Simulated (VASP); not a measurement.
# Ba15As8O4 (a cell with a defect) in VASP: a series of runs

The runs below take Ba15As8O4 (a cell with a defect) through single point, with PBEsol, r2SCAN.

All numbers are computed with VASP 6.6.1; they aren't measurements. Logs are shortened: lines on timing, memory, paths and dates and some standing lists are left out, and cuts for length are marked.

## (1) The cell of the first run

The cell holds a defect, 27 atoms: a = 10.200 Å, b = 10.200 Å, c = 9.277 Å, α = 105.96°, β = 105.96°, γ = 90.00°.

## (2) Single point, PBEsol

INCAR reads:

```
ALGO     = Normal         # electronic algorithm
EDIFF    = 1E-7           # SCF threshold, eV
ENCUT    = 520            # plane-wave cutoff, eV
GGA      = PS             # functional
ISIF     = 2              # what is computed and relaxed
ISMEAR   = 0              # smearing method
LASPH    = T              # aspherical terms in the spheres
LCHARG   = F              # write CHGCAR
LREAL    = Auto         
LWAVE    = F              # write WAVECAR
NBANDS   = 126            # bands
NELECT   = 216.0        
NELM     = 80             # most SCF steps
PREC     = Accurate       # precision mode
SIGMA    = 0.01           # smearing width, eV
```

KPOINTS reads:

```
k-points
0
Gamma
  1 1 1
```

POSCAR reads:

```
Ba15As8O4
1.0
    0.0000000000    -10.2004080000      0.0000000000
   10.2004080000      0.0000000000      0.0000000000
   -2.5501020000      2.5501020000      8.5473507000
Ba As O
15 8 4
Direct
    0.3333036013      0.3845805077      0.3769136496
    0.1953640389      0.1539688108      0.6664540474
    0.2180266629     -0.0164883761      0.0314062115
   -0.0076570926      0.2320945695     -0.0144752037
    0.3918873385      0.8256658487      0.3685285597
    0.1541688159      0.7078440406      0.6627879489
    0.2012711942      0.5098428145     -0.0152392854
    0.8738144334      0.3417080965      0.3700123652
    0.6459758374      0.1952845149      0.6570850132
    0.7458635133     -0.0157641976     -0.0194615088
    0.4978021606      0.2474657948      0.0276125086
    0.8492620940      0.8853121244      0.3585882838
    0.7297049116      0.6612141334      0.6651182411
    0.7726402683      0.5169789203      0.0256140744
    0.4905216192      0.7205321243     -0.0333940520
    0.4122546445      0.4097701972      0.7338546230
    0.0448831842      0.0895724991      0.2825093740
    0.4171142648      0.9191319127      0.7273958845
    0.0716936550      0.5491498736      0.2885061469
    0.9108534204      0.4071333070      0.7249729676
    0.5661283741      0.0370303650      0.2642155101
    0.9271940204      0.9303730500      0.7206554792
    0.5565148402      0.5613561437      0.2726973406
    0.2345727374      0.2252353503     -0.0386438397
    0.2411038639      0.7358357014     -0.0427649887
    0.7234089280      0.2360643845     -0.0509859037
    0.7305362469      0.7276367234     -0.0570465838
```

Potentials or basis: VASP PAW PBE potentials, release 64 (Ba_sv, As, O).

Run with:

```
> cat potpaw_PBE.64/Ba_sv/POTCAR potpaw_PBE.64/As/POTCAR potpaw_PBE.64/O/POTCAR > POTCAR
> mpirun -np 1 vasp_gam > vasp.out
```

OUTCAR:

```text
EDIFF = 1E-7
   ENCUT = 520
   GGA = PS
   ISIF = 2
   ISMEAR = 0
   LASPH = T
   LREAL = Auto
   NELECT = 216.0
   NELM = 80
   PREC = Accurate

 ion  position               nearest neighbor table
   1  0.333  0.385  0.377-  16 3.12  19 3.19  23 3.40  11 3.97   7 4.07   4 4.20   9 4.34   6 4.37
                             3 4.37   2 4.50   5 4.56  13 4.62   8 4.69
   2  0.195  0.154  0.666-  24 2.55  16 3.23  17 3.34  18 3.35  11 3.77  22 3.78   4 3.97   7 3.99
                             3 4.16  12 4.28   8 4.46   1 4.50   6 4.56   5 4.56   9 4.64
   3  0.218  0.984  0.031-  25 2.46  24 2.73  17 3.25  22 3.44   4 3.46  21 3.56   6 3.68  18 3.83
                             5 3.90  15 3.91  11 3.94   2 4.16   1 4.37  10 4.71   7 4.73
   4  0.992  0.232  0.986-  24 2.54  26 2.67  22 3.30  20 3.32  17 3.37   3 3.46  10 3.55   7 3.55
                            19 3.57  14 3.67   9 3.92   8 3.95   2 3.97   1 4.20
   5  0.392  0.826  0.369-  18 3.14  23 3.22  21 3.29   3 3.90  15 3.99   7 4.09   9 4.33  13 4.43
                             6 4.50   1 4.56   2 4.56  12 4.73
   6  0.154  0.708  0.663-  25 2.56  18 3.26  19 3.27  22 3.29   3 3.68  15 3.77   7 3.97  12 4.35
                            13 4.36   1 4.37   8 4.43   5 4.50   2 4.56
   7  0.201  0.510  0.985-  25 2.43  24 2.88  20 3.22  19 3.36  16 3.54   4 3.55  15 3.72  23 3.80
                             6 3.97   2 3.99  11 4.05   1 4.07   5 4.09  14 4.49   3 4.73
   8  0.874  0.342  0.370-  20 3.09  17 3.15  19 3.29   4 3.95  14 3.97  11 4.17  13 4.19  10 4.27
                             6 4.43   2 4.46   9 4.51  12 4.63   1 4.69
   9  0.646  0.195  0.657-  26 2.52  20 3.27  16 3.32  21 3.42   4 3.92  14 3.94  11 4.03  10 4.07
[... 6 lines left out ...]
                            13 4.50   9 4.51   8 4.63   5 4.73
  13  0.730  0.661  0.665-  27 2.48  22 3.24  20 3.27  23 3.44  10 3.73  14 3.93  15 4.12   8 4.19
                             6 4.36   5 4.43  12 4.50   1 4.62
  14  0.773  0.517  0.026-  27 2.47  26 2.77  19 3.29  20 3.39  23 3.54  15 3.56   4 3.67  13 3.93
                            11 3.93   9 3.94   8 3.97  12 4.07   7 4.49
  15  0.491  0.721  0.967-  27 2.52  25 2.53  16 3.26  18 3.34  21 3.55  23 3.55  14 3.56  10 3.70
                             7 3.72   6 3.77   3 3.91   5 3.99  13 4.12  12 4.33
  16  0.412  0.410  0.734-   1 3.12   2 3.23  15 3.26   9 3.32  11 3.48   7 3.54
  17  0.045  0.090  0.283-   8 3.15  12 3.23   3 3.25   2 3.34   4 3.37  10 3.46
  18  0.417  0.919  0.727-   5 3.14   6 3.26  15 3.34   2 3.35  10 3.47  11 3.64   3 3.83
  19  0.072  0.549  0.289-   1 3.19   6 3.27  14 3.29   8 3.29   7 3.36   4 3.57
  20  0.911  0.407  0.725-   8 3.09   7 3.22  13 3.27   9 3.27   4 3.32  14 3.39
  21  0.566  0.037  0.264-   5 3.29  12 3.30  11 3.41   9 3.42  10 3.53  15 3.55   3 3.56
  22  0.927  0.930  0.721-  12 3.13  13 3.24   6 3.29   4 3.30  10 3.36   3 3.44   2 3.78
  23  0.557  0.561  0.273-   5 3.22  11 3.32   1 3.40  13 3.44  14 3.54  15 3.55   7 3.80
  24  0.235  0.225  0.961-   4 2.54   2 2.55  11 2.58   3 2.73   7 2.88
  25  0.241  0.736  0.957-   7 2.43   3 2.46  15 2.53   6 2.56
  26  0.723  0.236  0.949-   9 2.52  11 2.59  10 2.67   4 2.67  14 2.77
  27  0.731  0.728  0.943-  14 2.47  13 2.48  15 2.52  10 2.54

  LATTYP: Found a base centered monoclinic cell.
 ALAT       =    14.4255553353
 B/A-ratio  =     1.0000000000
 C/A-ratio  =     0.6430967518
 COS(beta)  =    -0.3887439943

  Lattice vectors:

 A1 = (   0.0000000000, -10.2004080000,   0.0000000000)
[... 177 lines left out ...]
  Fermi-wavevector in a.u.,A,eV,Ry     =   1.021419  1.930202 14.194911  1.043297
  Thomas-Fermi vector in A             =   2.155042
   LORBIT       =      0    0 simple, 1 ext, 2 COOP (PROOUT), +10 PAW based schemes
   GGA     = PS    functional components
   LHFCALC =     F    Hartree Fock is set to
   AEXX    =    0.0000 exact exchange contribution
   IVDW    =     0    specifies the selected vdW correction
   LEPSILON=     F    determine dielectric tensor
   LRPA    =     F    only Hartree local field effects (RPA)
 non-spin polarized calculation
 Gauss-broadening in eV      SIGMA  =   0.01
  energy-cutoff  :      520.00
  volume of cell :      889.34
 maximum number of plane-waves:     11959
 NGX is ok and might be reduce to    80
   NGX = 37   NGY = 37   NGZ = 35

 number of electron     215.9999996 magnetization

 Free energy of the ion-electron system (eV)
  ---------------------------------------------------
  ext. energy  EPLUGINS =         0.00000000
  ---------------------------------------------------
  free energy    TOTEN  =      -127.64174896 eV

  energy without entropy =     -127.64174896  energy(sigma->0) =     -127.64174896

 E-fermi :   1.9636     XC(G=0):  -8.8673

 val. band max:        1.9122341883   @ k =   0.0000   0.0000   0.0000
 cond. band min:       3.4576884175   @ k =   0.0000   0.0000   0.0000
 fundamental gap:      1.5454542292
 Fermi energy:         1.9635675275

 k-point     1 :       0.0000    0.0000    0.0000
  band No.  band energies     occupation
      1     -25.6459      2.00000
      2     -25.6235      2.00000
      3     -25.5645      2.00000
      4     -25.4727      2.00000
      5     -25.2567      2.00000
      6     -25.2168      2.00000
[... 112 lines left out ...]
    119       4.4860      0.00000
    120       4.5424      0.00000
 [bands above 120 left out]

------------------------ aborting loop because EDIFF is reached ----------------------------------------

  FORCE on cell =-STRESS in cart. coord.  units (eV):
  Direction    XX          YY          ZZ          XY          YZ          ZX
  --------------------------------------------------------------------------------------
  -------------------------------------------------------------------------------------
  Total       13.4109649     11.7210031     14.0428264     -0.6898806     -0.6586008      0.4801839
  in kB       24.1603932     21.1158589     25.2987171     -1.2428477     -1.1864959      0.8650706
  external PRESSURE =      23.5249897 kB  Pullay stress =       0.0000000 kB

 VOLUME and BASIS-vectors are now :
 -----------------------------------------------------------------------------
  energy-cutoff  :      520.00
  volume of cell :      889.34
      direct lattice vectors                 reciprocal lattice vectors
     0.000000000-10.200408000  0.000000000     0.000000000 -0.098035294  0.029248829
    10.200408000  0.000000000  0.000000000     0.098035294  0.000000000  0.029248829
    -2.550102000  2.550102000  8.547350700     0.000000000  0.000000000  0.116995316

 POSITION                                       TOTAL-FORCE (eV/Angst)
 -----------------------------------------------------------------------------------
      2.96171     -2.43866      3.22161        -0.014817     -0.018309     -0.019446
     -0.12898     -0.29327      5.69642        -0.007548     -0.032097     -0.169762
      9.95213     -2.14387      0.26844         0.106114      0.049488      0.122458
     -0.14573     -7.60911      8.42363         0.010594      0.065876      0.084162
      7.48234     -3.05763      3.14994         0.006518      0.023279     -0.014010
      5.53012      0.11759      5.66508         0.029261      0.015618     -0.152299
[... 19 lines left out ...]
     -0.01213     -4.95898      8.11156         0.027539      0.017948      0.022811
      5.01756     -5.04714      8.05975         0.051021     -0.114237      0.061284
 -----------------------------------------------------------------------------------
    total drift:                               -0.005309      0.003920      0.002627

  FREE ENERGIE OF THE ION-ELECTRON SYSTEM (eV)
  ---------------------------------------------------
  free  energy   TOTEN  =      -127.6417489632 eV

  energy  without entropy=     -127.6417489632  energy(sigma->0) =     -127.64174896
```

OSZICAR:

```text
N       E                     dE             d eps       ncg     rms          rms(c)
DAV:   1     0.234717680619E+04    0.23472E+04   -0.10696E+05   252   0.158E+03
DAV:   2     0.133183484904E+03   -0.22140E+04   -0.21543E+04   386   0.330E+02
DAV:   3    -0.133978843825E+03   -0.26716E+03   -0.26497E+03   304   0.118E+02
[... 11 lines left out ...]
DAV:  15    -0.127641738036E+03   -0.23573E-04   -0.86878E-05   296   0.211E-02    0.970E-03
DAV:  16    -0.127641746197E+03   -0.81601E-05   -0.14518E-05   304   0.897E-03    0.678E-03
DAV:  17    -0.127641747769E+03   -0.15726E-05   -0.76522E-06   288   0.603E-03    0.346E-03
DAV:  18    -0.127641748866E+03   -0.10971E-05   -0.32055E-06   280   0.437E-03    0.184E-03
DAV:  19    -0.127641748963E+03   -0.96992E-07   -0.52392E-07   256   0.178E-03
   1 F= -.12764175E+03 E0= -.12764175E+03  d E =-.202899E-13
```

stdout:

```text
POSCAR found type information on POSCAR BaAsO
 POSCAR found :  3 types and      27 ions
 scaLAPACK will be used
 -----------------------------------------------------------------------------
|                                                                             |
|                                                                             |
|     You enforced a specific xc type in the INCAR file but a different       |
|     I HOPE YOU KNOW WHAT YOU ARE DOING!                                     |
|                                                                             |
 -----------------------------------------------------------------------------

 LDA part: xc-table for (Slater+PW92), standard interpolation
 POSCAR, INCAR and KPOINTS ok, starting setup
 FFT: planning ... GRIDC
 FFT: planning ... GRID_SOFT
 FFT: planning ... GRID
 WAVECAR not read
 entering main loop
 the old and the new charge density differ
 old charge density:   214.00000 new  216.00000
    0.255E+01
```

Wall time 3 min (1 thread of AMD EPYC 7R13 (Zen 3), shared host); peak memory 0.82 GiB.

Results:

```
Free energy   : -127.6417 eV
Largest force : 0.219 eV/Å
```

Forces on the atoms (eV/Å):
```
Ba  -0.015 -0.018 -0.019
Ba  -0.008 -0.032 -0.170
Ba   0.106  0.049  0.122
Ba   0.011  0.066  0.084
Ba   0.007  0.023 -0.014
Ba   0.029  0.016 -0.152
Ba  -0.160  0.068  0.057
Ba   0.023  0.026 -0.019
Ba   0.029  0.013 -0.186
Ba   0.054 -0.028  0.071
Ba   0.005 -0.009  0.142
Ba  -0.030 -0.007 -0.017
Ba  -0.005 -0.062 -0.210
Ba  -0.137 -0.051  0.130
Ba  -0.027  0.013  0.039
As   0.001  0.002  0.017
As  -0.016 -0.018  0.006
As  -0.005  0.003  0.007
As   0.033  0.006 -0.008
As  -0.001  0.003 -0.013
As   0.011  0.001 -0.008
As  -0.011  0.010  0.005
As  -0.009 -0.019 -0.013
O    0.025 -0.052  0.029
O    0.011  0.095  0.035
O    0.028  0.018  0.023
O    0.051 -0.114  0.061
```

Caveat: the k points lie up to 0.74 Å⁻¹ apart; the cell carries a net charge on a neutralising background, which shifts energy and pressure; the cell is charged against a uniform background, so pressure and absolute levels hang on convention; the PAW data sets were made with another functional, which shifts forces and pressure a little; spin-orbit coupling is left out, which moves the levels of the heavy elements.

## (3) Single point, r2SCAN

POSCAR reads:

```
Ba15As8O4
1.0
    0.0000000000    -10.2004080000      0.0000000000
   10.2004080000      0.0000000000      0.0000000000
   -2.5501020000      2.5501020000      8.5473507000
Ba As O
15 8 4
Direct
    0.3350469600      0.3884237800      0.3751345500
    0.1971073900      0.1578120900      0.6646749500
    0.2197700200     -0.0126451000      0.0296271100
   -0.0059137400      0.2359378400     -0.0162543000
    0.3936306900      0.8295091200      0.3667494600
    0.1559121700      0.7116873200      0.6610088500
    0.2030145500      0.5136860900     -0.0170183900
    0.8755577900      0.3455513700      0.3682332600
    0.6477191900      0.1991277900      0.6553059100
    0.7476068700     -0.0119209200     -0.0212406100
    0.4995455200      0.2513090700      0.0258334100
    0.8510054500      0.8891554000      0.3568091800
    0.7314482700      0.6650574100      0.6633391400
    0.7743836200      0.5208221900      0.0238349700
    0.4922649700      0.7243754000     -0.0351731500
    0.4139980000      0.4136134700      0.7320755200
    0.0466265400      0.0934157700      0.2807302700
    0.4188576200      0.9229751900      0.7256167800
    0.0734370100      0.5529931500      0.2867270500
    0.9125967800      0.4109765800      0.7231938700
    0.5678717300      0.0408736400      0.2624364100
    0.9289373800      0.9342163200      0.7188763800
    0.5582582000      0.5651994200      0.2709182400
    0.2363160900      0.2290786200     -0.0404229400
    0.2428472200      0.7396789800     -0.0445440900
    0.7251522800      0.2399076600     -0.0527650000
    0.7322796000      0.7314800000     -0.0588256800
```

INCAR.step1 reads:

```
ALGO = Normal
EDIFF = 1E-4
ENCUT = 520
GGA = PE
ISMEAR = 0
LASPH = T
LCHARG = F
LREAL = Auto
LWAVE = T
NBANDS = 126
NELECT = 216.0
NELM = 80
PREC = Accurate
SIGMA = 0.01
```

INCAR.step2 reads:

```
ALGO = Normal
EDIFF = 1E-7
ENCUT = 520
ISIF = 2
ISMEAR = 0
ISTART = 1
LASPH = T
LCHARG = F
LMIXTAU = T
LREAL = Auto
LWAVE = F
METAGGA = R2SCAN
NBANDS = 126
NELECT = 216.0
NELM = 80
PREC = Accurate
SIGMA = 0.01
```

KPOINTS is that of step 2.

Potentials or basis: VASP PAW PBE potentials, release 64 (Ba_sv, As, O).

Run with:

```
> cat potpaw_PBE.64/Ba_sv/POTCAR potpaw_PBE.64/As/POTCAR potpaw_PBE.64/O/POTCAR > POTCAR
> cp INCAR.step1 INCAR
> mpirun -np 1 vasp_gam > vasp.out
> cp INCAR.step2 INCAR
> mpirun -np 1 vasp_gam > vasp.out
```

Wall time 9.9 min (1 thread of AMD EPYC 7R13 (Zen 3), shared host); peak memory 1 GiB.

Results (log left out):

```
Free energy   : -577.4039 eV
Largest force : 0.330 eV/Å
```

Forces in eV/Å, atoms in the order of the input:
```
Ba  -0.138 -0.055 -0.066
Ba  -0.033  0.059 -0.299
Ba   0.119  0.012  0.177
Ba   0.042  0.109  0.093
Ba   0.010  0.164 -0.075
Ba  -0.083  0.064 -0.233
Ba  -0.200  0.044  0.088
Ba   0.026  0.151 -0.073
Ba  -0.058  0.036 -0.322
Ba   0.036 -0.020  0.088
Ba  -0.024  0.000  0.152
Ba  -0.160 -0.023 -0.100
Ba  -0.031 -0.009 -0.316
Ba  -0.174 -0.037  0.156
Ba  -0.029  0.023  0.085
As   0.109 -0.063 -0.005
As  -0.073 -0.128  0.031
As   0.059 -0.093 -0.015
As   0.173  0.023 -0.003
As   0.066 -0.077 -0.053
As   0.126  0.013  0.027
As   0.044 -0.009 -0.032
As   0.000 -0.096  0.039
O    0.060 -0.039  0.176
O    0.017  0.144  0.122
O    0.044 -0.031  0.180
O    0.073 -0.163  0.181
```

Levels at points of the mesh, in eV from the Fermi level:
| k point | band 105 | band 106 | band 107 | band 108 | band 109 | band 110 | band 111 | band 112 |
| --- | --- | --- | --- | --- | --- | --- | --- | --- |
| (0.00, 0.00, 0.00) | -0.25 | -0.21 | -0.19 | -0.12 | 1.81 | 2.00 | 2.06 | 2.19 |

Caveat: the k points lie up to 0.74 Å⁻¹ apart; the cell carries a net charge on a neutralising background, which shifts energy and pressure; the cell is charged against a uniform background, so pressure and absolute levels hang on convention; the PAW data sets were made with another functional, which shifts forces and pressure a little; spin-orbit coupling is left out, which moves the levels of the heavy elements.

## (4) Single point, PBEsol, collinear spin

INCAR reads:

```
SYSTEM = Ba15As8O4
PREC = Accurate ; ENCUT = 520
EDIFF = 1E-6 ; ISMEAR = 0
SIGMA = 0.01 ; LREAL = Auto
LASPH = .True. ; NELM = 150
ALGO = Normal ; ISIF = 2
LWAVE = .False. ; LCHARG = .False.
ISPIN = 2 ; MAGMOM = 0 0.01 0 0 0 0 0 0 0.01 0 0 0.01 0 0 0 0.03 0.13 0.11 0.04 0.05 0.12 0.15 0.04 0 0 0 0
LORBIT = 11 ; NUPDOWN = 1.0
GGA = PS ; NELECT = 215.0
NBANDS = 130
```

KPOINTS reads:

```
regular mesh
0
Gamma
  1 1 1
  0 0 0
```

POSCAR reads:

```
Ba15As8O4
1.0
    0.0000000000    -10.2004080000      0.0000000000
   10.2004080000      0.0000000000      0.0000000000
   -2.5501020000      2.5501020000      8.5473507000
Ba As O
15 8 4
Direct
    0.3243168089      0.3905424714      0.3247827574
    0.1806352633      0.1703459392      0.6341393113
    0.2542032027      0.0037911561      0.0038948841
    0.0075901675      0.2759803776     -0.0157670510
    0.3442086842      0.8146967255      0.3672133866
    0.1561826893      0.6120890735      0.6696042645
    0.0155288567      0.7320979682      0.0118569164
    0.8303129695      0.2837558719      0.3312593787
    0.6409162274      0.1666698316      0.6351271954
    0.7378931046     -0.0108249838     -0.0216227657
    0.4841869385      0.2869992975     -0.0056896090
    0.8511792384      0.8518641761      0.3814888957
    0.6830321287      0.6265114575      0.6568976313
    0.7640384877      0.5123245713      0.0459432356
    0.4877611678      0.7226220449     -0.0031025892
    0.4358339627      0.4222470830      0.7052591497
    0.0627561414      0.0512104867      0.2619918493
    0.4223842628      0.9758667522      0.7322092734
    0.0656753420      0.5902883275      0.2943620798
    0.9159120963      0.4232188547      0.7159223175
    0.5810520634      0.0368775114      0.2616287796
    0.9310057100      0.9626570130      0.7449287094
    0.5727054605      0.5857317810      0.2816871687
    0.2618940724      0.2593967530      0.0448924489
    0.2369995778      0.7461981172     -0.0495500851
    0.7618370403      0.2622420825      0.0393719667
    0.7392391733      0.7308304325     -0.0543358627
```

Run with:

```
> cat potpaw_PBE.64/Ba_sv/POTCAR potpaw_PBE.64/As/POTCAR potpaw_PBE.64/O/POTCAR > POTCAR
> mpirun -np 1 vasp_gam > vasp.out
```

Run time: 5.6 min. Hardware: 1 thread of AMD EPYC 7R13 (Zen 3), shared host; peak memory 1.2 GiB.

The run converged. Its results:

| Quantity | Value |
| --- | --- |
| Free energy | -129.3908 eV |
| Largest force | 0.218 eV/Å |
| Net moment | 1.00 μB per cell |
| Site moments | Ba +0.00, +0.01, -0.00 (each value once); As +0.02, +0.07, +0.03, +0.09 (each value once); O +0.00 μB |
| Valence electrons inside the program's atomic spheres | Ba 7.97, 7.93, 8.02, 7.90, 7.96, 7.95, 7.92, 8.00, 8.03, 7.98, 8.05, 8.01 (each value once); As 2.78, 2.75, 2.77, 2.79, 2.76 (each value once); O 4.97, 4.94, 4.95 (each value once) |

Forces in eV/Å, atoms in the order of the input:
```
Ba   0.057  0.002  0.210
Ba   0.018  0.035 -0.008
Ba  -0.004 -0.001  0.012
Ba   0.040  0.078 -0.069
Ba   0.000  0.007 -0.001
Ba  -0.070  0.013 -0.185
Ba  -0.041  0.093  0.072
Ba  -0.040  0.002  0.162
Ba  -0.001 -0.011 -0.006
Ba   0.042  0.016 -0.007
Ba   0.062 -0.125 -0.050
Ba   0.000 -0.003 -0.003
Ba  -0.026 -0.010 -0.185
Ba   0.056  0.011  0.090
Ba  -0.048 -0.109  0.055
As   0.007 -0.001  0.005
As   0.009 -0.024 -0.008
As  -0.031  0.004  0.020
As  -0.001 -0.004 -0.008
As   0.011 -0.013  0.012
As   0.004  0.017 -0.009
As  -0.007 -0.012  0.009
As  -0.002  0.009  0.003
O    0.066  0.031 -0.092
O   -0.070 -0.008  0.059
O   -0.073 -0.009 -0.128
O    0.041  0.008  0.048
```

Caveat: the k points lie up to 0.74 Å⁻¹ apart; the cell carries a net charge on a neutralising background, which shifts energy and pressure; the cell is charged against a uniform background, so pressure and absolute levels hang on convention; the PAW data sets were made with another functional, which shifts forces and pressure a little; spin-orbit coupling is left out, which moves the levels of the heavy elements; the total moment is fixed, so each spin has its own Fermi level and the state may be an excited one.
